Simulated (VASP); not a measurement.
# Lattice of VSe2, functional by functional, part 2 of 3

How much does the relaxed cell of VSe2 depend on the functional? The starting structure is a cell with measured lattice constants from the literature and the atomic positions of a computed structure of the Materials Project. The first relaxation on each setting starts from this cell expanded by 3 % in volume.

VASP 6.6.1.

Results so far: PBEsol 19.11 Å³ an atom; LDA 18.12 Å³ an atom.

**4. Relaxation with PBE**

Level of this step: PBE, spin-polarised from an antiferromagnetic start; plane waves and PAW (Se, V_sv) (VASP).

PBE, the usual starting point, adds the gradient of the density. This run starts from the cell of an earlier relaxation, which isn't shown; the restart sets up the plane waves anew.

File INCAR:

```
SYSTEM = VSe2
PREC = Accurate
ENCUT = 450
EDIFF = 1E-06
NELM = 100
ISMEAR = 0
SIGMA = 0.05
LREAL = .FALSE.
ALGO = Normal
GGA = PE
NBANDS = 34
ISPIN = 2
MAGMOM = 0 0 0 0 2 -2
LASPH = .TRUE.
LMAXMIX = 4
LORBIT = 11
LWAVE = .FALSE.
LCHARG = .FALSE.
KPAR = 8
IBRION = 2
NSW = 50
ISIF = 3
EDIFFG = -0.006
```

File POSCAR:

```
VSe2
1.0
    3.3476284813      0.0000000000      0.0000000000
   -1.6738142407      2.8991313073      0.0000000000
    0.0000000000      0.0000000000     13.4428881617
Se V
4 2
Direct
    0.3333333333      0.6666666667      0.1171131669
    0.3333333333      0.6666666667      0.6171131669
    0.6666666667      0.3333333333      0.3828868331
    0.6666666667      0.3333333333      0.8828868331
    0.0000000000      0.0000000000      0.0000000000
    0.0000000000      0.0000000000      0.5000000000
```

File KPOINTS:

```
Automatic mesh
0
Gamma
9 9 4
0 0 0
```

The projector-augmented-wave data sets are Se and V_sv (PBE family, release 64).

On the command line:

```bash
$ mpirun -np 8 vasp_std
```

Log:

```text
[banner, memory and clock lines left out]
running    8 mpi-ranks, on    1 nodes
[...]
[... a notice as in an earlier step ...]

 LDA part: xc-table for (Slater+PW92), standard interpolation
 POSCAR, INCAR and KPOINTS ok, starting setup
[...]
entering main loop
       N       E                     dE             d eps       ncg     rms          rms(c)
DAV:   1     0.455562452667E+03    0.45556E+03   -0.23399E+04  6648   0.126E+03
DAV:   2    -0.279373066691E+01   -0.45836E+03   -0.43904E+03  6608   0.364E+02
DAV:   3    -0.400954319200E+02   -0.37302E+02   -0.35835E+02  7380   0.944E+01
DAV:   4    -0.411232273250E+02   -0.10278E+01   -0.10232E+01  6906   0.144E+01
[...]
DAV:  17    -0.362001456799E+02   -0.26005E-04   -0.36082E-05  6588   0.335E-02    0.142E-02
DAV:  18    -0.362001500004E+02   -0.43205E-05   -0.66101E-06  5520   0.119E-02    0.743E-03
DAV:  19    -0.362001508508E+02   -0.85043E-06   -0.22178E-06  3776   0.779E-03
   1 F= -.36200151E+02 E0= -.36198491E+02  d E =-.362002E+02  mag=    -0.0000
[... from here on, the cycles between the ionic steps are left out ...]
   2 F= -.36200157E+02 E0= -.36198489E+02  d E =-.654407E-05  mag=     0.0000
   3 F= -.36200180E+02 E0= -.36198524E+02  d E =-.289560E-04  mag=    -0.0000
   4 F= -.36200223E+02 E0= -.36198610E+02  d E =-.429870E-04  mag=     0.0000
   5 F= -.36200207E+02 E0= -.36198660E+02  d E =-.268409E-04  mag=    -0.0000
   6 F= -.36200218E+02 E0= -.36198683E+02  d E =-.108657E-04  mag=     0.0000
   7 F= -.36200218E+02 E0= -.36198689E+02  d E =-.117059E-04  mag=     0.0000
   8 F= -.36200220E+02 E0= -.36198692E+02  d E =-.130309E-04  mag=     0.0000
   9 F= -.36200221E+02 E0= -.36198697E+02  d E =-.141690E-04  mag=    -0.0000
  10 F= -.36200251E+02 E0= -.36198727E+02  d E =-.306142E-04  mag=     0.0000
  11 F= -.36200302E+02 E0= -.36198773E+02  d E =-.813549E-04  mag=    -0.0000
[...]
reached required accuracy - stopping structural energy minimisation
```

It took 1.8 min on 8 MPI ranks of Intel Xeon 6975P-C (Granite Rapids), shared host; peak memory 3.5 GiB.

Parts of OUTCAR (step 4):

```text
  Total        0.0010504      0.0010504     -0.0038294     -0.0000000      0.0000000     -0.0000000
  in kB        0.0128828      0.0128828     -0.0469671     -0.0000000      0.0000000     -0.0000000
  external PRESSURE =      -0.0070672 kB  Pullay stress =       0.0000000 kB

 POSITION                                       TOTAL-FORCE (eV/Angst)
 -----------------------------------------------------------------------------------
     -0.00000      1.93093      1.57597        -0.000000     -0.000000      0.001035
     -0.00000      1.93093      8.31869        -0.000000     -0.000000      0.001035
      1.67223      0.96546      5.16676         0.000000      0.000000     -0.001035
      1.67223      0.96546     11.90948         0.000000      0.000000     -0.001035
      0.00000      0.00000      0.00000        -0.000000      0.000000      0.000000
     -0.00000     -0.00000      6.74272        -0.000000      0.000000      0.000000
 -----------------------------------------------------------------------------------
    total drift:                                0.000000      0.000000      0.000000

  FREE ENERGIE OF THE ION-ELECTRON SYSTEM (eV)
  ---------------------------------------------------
  free  energy   TOTEN  =       -36.2003021716 eV

  energy  without entropy=      -36.1972439865  energy(sigma->0) =      -36.19877308

 magnetization (x)
# of ion       s       p       d       tot
------------------------------------------
    1       -0.001  -0.046   0.003  -0.044
    2        0.001   0.046  -0.003   0.044
    3        0.001   0.046  -0.003   0.044
    4       -0.001  -0.046   0.003  -0.044
    5        0.008   0.006   0.661   0.675
    6       -0.008  -0.006  -0.661  -0.675
--------------------------------------------------
tot          0.000   0.000   0.000   0.000

[... 2 parts as in an earlier step ...]

[... 2 further parts left out ...]
[key lines of the parts left out:]
E-fermi :   4.6485
```

With PBE the relaxed cell holds 21.772 Å³ an atom, +9.71 % against the measured cell, with a = 3.344 Å and c = 6.743 Å. That is +13.95 % from PBEsol. Pressures at 0.985 and 1.015 times this volume, from two more relaxations that aren't shown, give a bulk modulus of 10.6 GPa.

**5. Relaxation with PBEsol + D3(BJ)**

D3 with Becke-Johnson damping keeps a finite attraction at short range. This run starts from the cell of an earlier relaxation, which isn't shown; the restart sets up the plane waves anew.

INCAR, as its differences from that of step 4:

```diff
@@ -9,3 +9,4 @@
 ALGO = Normal
-GGA = PE
+GGA = PS
+IVDW = 12
 NBANDS = 34
```

File POSCAR:

```
VSe2
1.0
    3.2409243019      0.0000000000      0.0000000000
   -1.6204621510      2.8067227772      0.0000000000
    0.0000000000      0.0000000000     11.4869789468
Se V
4 2
Direct
    0.3333333333      0.6666666667      0.1361916202
    0.3333333333      0.6666666667      0.6361916202
    0.6666666667      0.3333333333      0.3638083798
    0.6666666667      0.3333333333      0.8638083798
    0.0000000000      0.0000000000      0.0000000000
    0.0000000000      0.0000000000      0.5000000000
```

KPOINTS is that of step 4.

On the command line:

```bash
$ mpirun -np 8 vasp_std
```

Log:

```text
[banner, memory and clock lines left out]
running    8 mpi-ranks, on    1 nodes
[...]
[... a notice as in an earlier step ...]

 [... a notice as in an earlier step ...]

 LDA part: xc-table for (Slater+PW92), standard interpolation
 POSCAR, INCAR and KPOINTS ok, starting setup
[...]
entering main loop
       N       E                     dE             d eps       ncg     rms          rms(c)
DAV:   1     0.470406363497E+03    0.47041E+03   -0.23533E+04  6472   0.129E+03
DAV:   2    -0.304681866138E+01   -0.47345E+03   -0.45407E+03  6324   0.384E+02
DAV:   3    -0.418848518234E+02   -0.38838E+02   -0.37153E+02  7542   0.989E+01
DAV:   4    -0.430384365162E+02   -0.11536E+01   -0.11443E+01  6702   0.151E+01
[...]
DAV:  24    -0.389029644041E+02   -0.31298E-05   -0.86225E-05  6394   0.284E-02    0.598E-03
DAV:  25    -0.389029653594E+02   -0.95529E-06   -0.39131E-05  5922   0.193E-02    0.339E-03
DAV:  26    -0.389029654872E+02   -0.12781E-06   -0.11012E-06  3052   0.739E-03
   1 F= -.41635382E+02 E0= -.41632188E+02  d E =-.416354E+02  mag=    -0.0000
[... from here on, the cycles between the ionic steps are left out ...]
   2 F= -.41635401E+02 E0= -.41632220E+02  d E =-.198292E-04  mag=     0.0000
   3 F= -.41635476E+02 E0= -.41632288E+02  d E =-.940901E-04  mag=     0.0000
   4 F= -.41635476E+02 E0= -.41632288E+02  d E =-.939878E-04  mag=    -0.0000
   5 F= -.41635514E+02 E0= -.41632323E+02  d E =-.384999E-04  mag=    -0.0000
   6 F= -.41635520E+02 E0= -.41632329E+02  d E =-.444443E-04  mag=    -0.0000
   7 F= -.41635527E+02 E0= -.41632335E+02  d E =-.517444E-04  mag=    -0.0000
[...]
reached required accuracy - stopping structural energy minimisation
```

The job ended after 69 s (8 MPI ranks; peak memory 3.4 GiB).

Parts of OUTCAR (step 5):

```text
 Edisp (eV)   -2.73801

 Edisp (eV)   -2.73866

  Total       0.02551     0.02551    -0.02654    -0.00000    -0.00000     0.00000
  in kB       0.39196     0.39196    -0.40781    -0.00000    -0.00000     0.00000
  external pressure =        0.13 kB  Pullay stress =        0.00 kB

 POSITION                                       TOTAL-FORCE (eV/Angst)
 -----------------------------------------------------------------------------------
     -0.00000      1.86974      1.56478         0.000000     -0.000000      0.001835
     -0.00000      1.86974      7.30436         0.000000     -0.000000      0.001835
      1.61924      0.93487      4.17481        -0.000000      0.000000     -0.001835
      1.61924      0.93487      9.91439        -0.000000      0.000000     -0.001835
      0.00000      0.00000      0.00000        -0.000000      0.000000      0.000000
      0.00000     -0.00000      5.73958        -0.000000      0.000000      0.000000
 -----------------------------------------------------------------------------------
    total drift:                               -0.000000      0.000000     -0.000000

  FREE ENERGIE OF THE ION-ELECTRON SYSTEM (eV)
  ---------------------------------------------------
  free  energy   TOTEN  =       -41.6355273482 eV

  energy  without entropy=      -41.6291419036  energy(sigma->0) =      -41.63233463

 magnetization (x)
# of ion       s       p       d       tot
------------------------------------------
    1        0.000   0.000  -0.000   0.000
    2       -0.000  -0.000   0.000  -0.000
    3       -0.000  -0.000   0.000  -0.000
    4        0.000   0.000  -0.000   0.000
    5       -0.000  -0.000  -0.000  -0.000
    6        0.000   0.000   0.000   0.000
--------------------------------------------------
tot          0.000   0.000   0.000   0.000

[... 2 parts as in an earlier step ...]

[... 2 further parts left out ...]
[key lines of the parts left out:]
E-fermi :   7.0487
```

With PBEsol + D3(BJ) the relaxed cell holds 17.377 Å³ an atom, -12.44 % against the measured cell, with a = 3.238 Å and c = 5.740 Å. That is -9.05 % from PBEsol. Pressures at 0.985 and 1.015 times this volume, from two more relaxations that aren't shown, give a bulk modulus of 64.8 GPa.

**6. Relaxation with r2SCAN**

r2SCAN adds the kinetic-energy density, costs more than a GGA and is run with LASPH. This run starts from the cell of an earlier relaxation, which isn't shown; the restart sets up the plane waves anew.

INCAR, as its differences from that of step 5:

```diff
@@ -9,4 +9,4 @@
 ALGO = Normal
-GGA = PS
-IVDW = 12
+METAGGA = R2SCAN
+LASPH = .TRUE.
 NBANDS = 34
@@ -14,3 +14,2 @@
 MAGMOM = 0 0 0 0 2 -2
-LASPH = .TRUE.
 LMAXMIX = 4
```

File POSCAR:

```
VSe2
1.0
    3.4212721587      0.0000000000      0.0000000000
   -1.7106360794      2.9629086028      0.0000000000
    0.0000000000      0.0000000000     12.6685809387
Se V
4 2
Direct
    0.3333333333      0.6666666667      0.1207111935
    0.3333333333      0.6666666667      0.6207111935
    0.6666666667      0.3333333333      0.3792888065
    0.6666666667      0.3333333333      0.8792888065
    0.0000000000      0.0000000000      0.0000000000
    0.0000000000      0.0000000000      0.5000000000
```

KPOINTS is that of step 5.

On the command line:

```bash
$ mpirun -np 8 vasp_std
```

Log:

```text
[banner, memory and clock lines left out]
running    8 mpi-ranks, on    1 nodes
[...]
[... a notice as in an earlier step ...]

 [... a notice as in an earlier step ...]

 LDA part: xc-table for (None), standard interpolation
 POSCAR, INCAR and KPOINTS ok, starting setup
[...]
entering main loop
       N       E                     dE             d eps       ncg     rms          rms(c)
DAV:   1     0.407751953141E+03    0.40775E+03   -0.23984E+04  6640   0.129E+03
DAV:   2    -0.656452678259E+02   -0.47340E+03   -0.45419E+03  6490   0.377E+02
DAV:   3    -0.105423057639E+03   -0.39778E+02   -0.38448E+02  7396   0.989E+01
DAV:   4    -0.106521521135E+03   -0.10985E+01   -0.10921E+01  6928   0.152E+01
[...]
DAV:  26    -0.905469535121E+02    0.21689E-05   -0.12959E-07  2924   0.260E-03    0.323E-04
DAV:  27    -0.905469521727E+02    0.13394E-05   -0.35248E-08  2924   0.129E-03    0.178E-04
DAV:  28    -0.905469519387E+02    0.23396E-06   -0.16643E-08  2924   0.657E-04
   1 F= -.90546952E+02 E0= -.90545019E+02  d E =-.905470E+02  mag=     0.0000
[... from here on, the cycles between the ionic steps are left out ...]
   2 F= -.90546970E+02 E0= -.90545005E+02  d E =-.181395E-04  mag=    -0.0000
   3 F= -.90546966E+02 E0= -.90545003E+02  d E =-.140123E-04  mag=    -0.0000
   4 F= -.90546980E+02 E0= -.90545004E+02  d E =-.136031E-04  mag=     0.0000
   5 F= -.90546990E+02 E0= -.90545008E+02  d E =-.241568E-04  mag=    -0.0000
   6 F= -.90547001E+02 E0= -.90545001E+02  d E =-.346828E-04  mag=     0.0000
   7 F= -.90547022E+02 E0= -.90545059E+02  d E =-.213237E-04  mag=    -0.0000
 trial-energy change:   -0.000021  1 .order   -0.000018   -0.000029   -0.000006
 step:   1.0212(harm=  1.0212)  dis= 0.00091  next Energy=   -90.547019 (dE=-0.182E-04)
 reached required accuracy - stopping structural energy minimisation
```

It took 4.4 min on 8 MPI ranks; peak memory 3.5 GiB.

From OUTCAR (step 6):

```text
  Total        0.0014162      0.0014162     -0.0330781     -0.0000000      0.0000000     -0.0000000
  in kB        0.0176383      0.0176383     -0.4119822     -0.0000000      0.0000000     -0.0000000
  external PRESSURE =      -0.1255685 kB  Pullay stress =       0.0000000 kB

 POSITION                                       TOTAL-FORCE (eV/Angst)
 -----------------------------------------------------------------------------------
     -0.00000      1.97488      1.53005         0.000000     -0.000000     -0.002111
     -0.00000      1.97488      7.87766         0.000000     -0.000000     -0.002111
      1.71029      0.98744      4.81756        -0.000000      0.000000      0.002111
      1.71029      0.98744     11.16517        -0.000000      0.000000      0.002111
     -0.00000      0.00000      0.00000        -0.000000      0.000000     -0.000000
     -0.00000      0.00000      6.34761        -0.000000      0.000000     -0.000000
 -----------------------------------------------------------------------------------
    total drift:                                0.000000      0.000000     -0.000000

  FREE ENERGIE OF THE ION-ELECTRON SYSTEM (eV)
  ---------------------------------------------------
  free  energy   TOTEN  =       -90.5470219575 eV

  energy  without entropy=      -90.5430968856  energy(sigma->0) =      -90.54505942

 magnetization (x)
# of ion       s       p       d       tot
------------------------------------------
    1       -0.001  -0.149   0.007  -0.144
    2        0.001   0.149  -0.007   0.144
    3        0.001   0.149  -0.007   0.144
    4       -0.001  -0.149   0.007  -0.144
    5        0.023   0.010   1.285   1.318
    6       -0.023  -0.010  -1.285  -1.318
--------------------------------------------------
tot          0.000   0.000  -0.000  -0.000

[... 2 parts as in an earlier step ...]

[... 2 further parts left out ...]
[key lines of the parts left out:]
E-fermi :   4.4874
```

With r2SCAN the relaxed cell holds 21.440 Å³ an atom, +8.03 % against the measured cell, with a = 3.421 Å and c = 6.348 Å. That is +12.22 % from PBEsol. Pressures at 0.985 and 1.015 times this volume, from two more relaxations that aren't shown, give a bulk modulus of 20.9 GPa.

**7. Relaxation with PBEsol+U (V d 3.25 eV)**

The U is chosen by hand, not computed for this crystal, and pushes the named shell towards whole occupations.

INCAR, as its differences from that of step 6:

```diff
@@ -9,4 +9,3 @@
 ALGO = Normal
-METAGGA = R2SCAN
-LASPH = .TRUE.
+GGA = PS
 NBANDS = 34
@@ -14,2 +13,9 @@
 MAGMOM = 0 0 0 0 2 -2
+LDAU = .TRUE.
+LDAUTYPE = 2
+LDAUL = -1 2
+LDAUU = 0 3.25
+LDAUJ = 0 0
+LDAUPRINT = 1
+LASPH = .TRUE.
 LMAXMIX = 4
```

File POSCAR:

```
VSe2
1.0
    3.3892297723      0.0000000000      0.0000000000
   -1.6946148862      2.9351590821      0.0000000000
    0.0000000000      0.0000000000     12.3288791485
Se V
4 2
Direct
    0.3333333333      0.6666666667      0.1206354700
    0.3333333333      0.6666666667      0.6206354700
    0.6666666667      0.3333333333      0.3793645300
    0.6666666667      0.3333333333      0.8793645300
    0.0000000000      0.0000000000      0.0000000000
    0.0000000000      0.0000000000      0.5000000000
```

KPOINTS is that of step 6.

On the command line:

```bash
$ mpirun -np 8 vasp_std
```

Log:

```text
[... set-up lines as in an earlier step ...]
 entering main loop
       N       E                     dE             d eps       ncg     rms          rms(c)
DAV:   1     0.466853581429E+03    0.46685E+03   -0.23272E+04  6592   0.126E+03
DAV:   2     0.180640999333E+01   -0.46505E+03   -0.44590E+03  6528   0.370E+02
DAV:   3    -0.374913763824E+02   -0.39298E+02   -0.37938E+02  7504   0.972E+01
DAV:   4    -0.385719358752E+02   -0.10806E+01   -0.10738E+01  6944   0.148E+01
[...]
DAV:  17    -0.326940190275E+02   -0.32773E-05   -0.73635E-05  6180   0.650E-02    0.227E-02
DAV:  18    -0.326940221791E+02   -0.31516E-05   -0.21071E-05  6490   0.219E-02    0.126E-02
DAV:  19    -0.326940219695E+02    0.20961E-06   -0.92748E-06  5396   0.148E-02
   1 F= -.32694022E+02 E0= -.32692945E+02  d E =-.326940E+02  mag=    -0.0000
[... from here on, the cycles between the ionic steps are left out ...]
   2 F= -.32682588E+02 E0= -.32681363E+02  d E =0.114337E-01  mag=    -0.0000
   3 F= -.32787431E+02 E0= -.32786287E+02  d E =-.934094E-01  mag=     0.0000
[...]
8 F= -.32789848E+02 E0= -.32788743E+02  d E =-.241191E-02  mag=     0.0000
   9 F= -.32792958E+02 E0= -.32791831E+02  d E =-.552171E-02  mag=     0.0000
  10 F= -.32793658E+02 E0= -.32792537E+02  d E =-.700845E-03  mag=     0.0000
  11 F= -.32795252E+02 E0= -.32794143E+02  d E =-.229439E-02  mag=     0.0000
  12 F= -.32796156E+02 E0= -.32795072E+02  d E =-.319822E-02  mag=    -0.0000
  13 F= -.32796904E+02 E0= -.32795831E+02  d E =-.748387E-03  mag=     0.0000
  14 F= -.32797123E+02 E0= -.32796059E+02  d E =-.967043E-03  mag=     0.0000
  15 F= -.32797124E+02 E0= -.32796060E+02  d E =-.968287E-03  mag=     0.0000
  16 F= -.32797199E+02 E0= -.32796133E+02  d E =-.751152E-04  mag=     0.0000
  17 F= -.32797267E+02 E0= -.32796199E+02  d E =-.142749E-03  mag=    -0.0000
  18 F= -.32797270E+02 E0= -.32796202E+02  d E =-.146274E-03  mag=    -0.0000
  19 F= -.32797270E+02 E0= -.32796201E+02  d E =-.145575E-03  mag=     0.0000
  20 F= -.32797272E+02 E0= -.32796204E+02  d E =-.147515E-03  mag=     0.0000
  21 F= -.32797296E+02 E0= -.32796226E+02  d E =-.241339E-04  mag=     0.0000
 trial-energy change:   -0.000024  1 .order   -0.000018   -0.000033   -0.000004
 step:   0.5725(harm=  0.6121)  dis= 0.00087  next Energy=   -32.797296 (dE=-0.242E-04)
 reached required accuracy - stopping structural energy minimisation
```

Elapsed: 4.1 min, on 8 MPI ranks; peak memory 3.4 GiB.

OUTCAR, selected parts (step 7):

```text
  Total        0.0123793      0.0123793     -0.0168913     -0.0000000     -0.0000000      0.0000000
  in kB        0.1609425      0.1609425     -0.2196036     -0.0000000     -0.0000000      0.0000000
  external PRESSURE =       0.0340938 kB  Pullay stress =       0.0000000 kB

 POSITION                                       TOTAL-FORCE (eV/Angst)
 -----------------------------------------------------------------------------------
     -0.00000      1.98021      1.53048         0.000000     -0.000000     -0.003216
     -0.00000      1.98021      7.57875         0.000000     -0.000000     -0.003216
      1.71491      0.99011      4.51778        -0.000000      0.000000      0.003216
      1.71491      0.99011     10.56604        -0.000000      0.000000      0.003216
     -0.00000      0.00000      0.00000         0.000000      0.000000     -0.000000
     -0.00000      0.00000      6.04826         0.000000      0.000000     -0.000000
 -----------------------------------------------------------------------------------
    total drift:                                0.000000      0.000000      0.000000

  FREE ENERGIE OF THE ION-ELECTRON SYSTEM (eV)
  ---------------------------------------------------
  free  energy   TOTEN  =       -32.7972957868 eV

  energy  without entropy=      -32.7951565718  energy(sigma->0) =      -32.79622618

 magnetization (x)
# of ion       s       p       d       tot
------------------------------------------
    1       -0.003  -0.143   0.006  -0.140
    2        0.003   0.143  -0.006   0.140
    3        0.003   0.143  -0.006   0.140
    4       -0.003  -0.143   0.006  -0.140
    5        0.019   0.009   1.329   1.356
    6       -0.019  -0.009  -1.329  -1.356
--------------------------------------------------
tot          0.000   0.000   0.000   0.000

[... 2 parts as in an earlier step ...]

[... 2 further parts left out ...]
[key lines of the parts left out:]
E-fermi :   5.1862
```

With PBEsol+U (V d 3.25 eV) the relaxed cell holds 20.539 Å³ an atom, +3.49 % against the measured cell, with a = 3.430 Å and c = 6.048 Å. That is +7.50 % from PBEsol. Pressures at 0.985 and 1.015 times this volume, from two more relaxations that aren't shown, give a bulk modulus of 24.0 GPa.

[end of part 2 of 3]

[Lines on the potential files, build, host, timing and source positions are cut from VASP's logs without a mark.]

[Logs are printed without paths, hosts, clocks, repeated set-up lines and the standing remarks that a program may print on its own settings, such as how far it seeks lower states.]

[Hosts, paths, dates, database ids (printed as entryN), source tags and the programs' standing remarks are cut or masked in the printed files.]
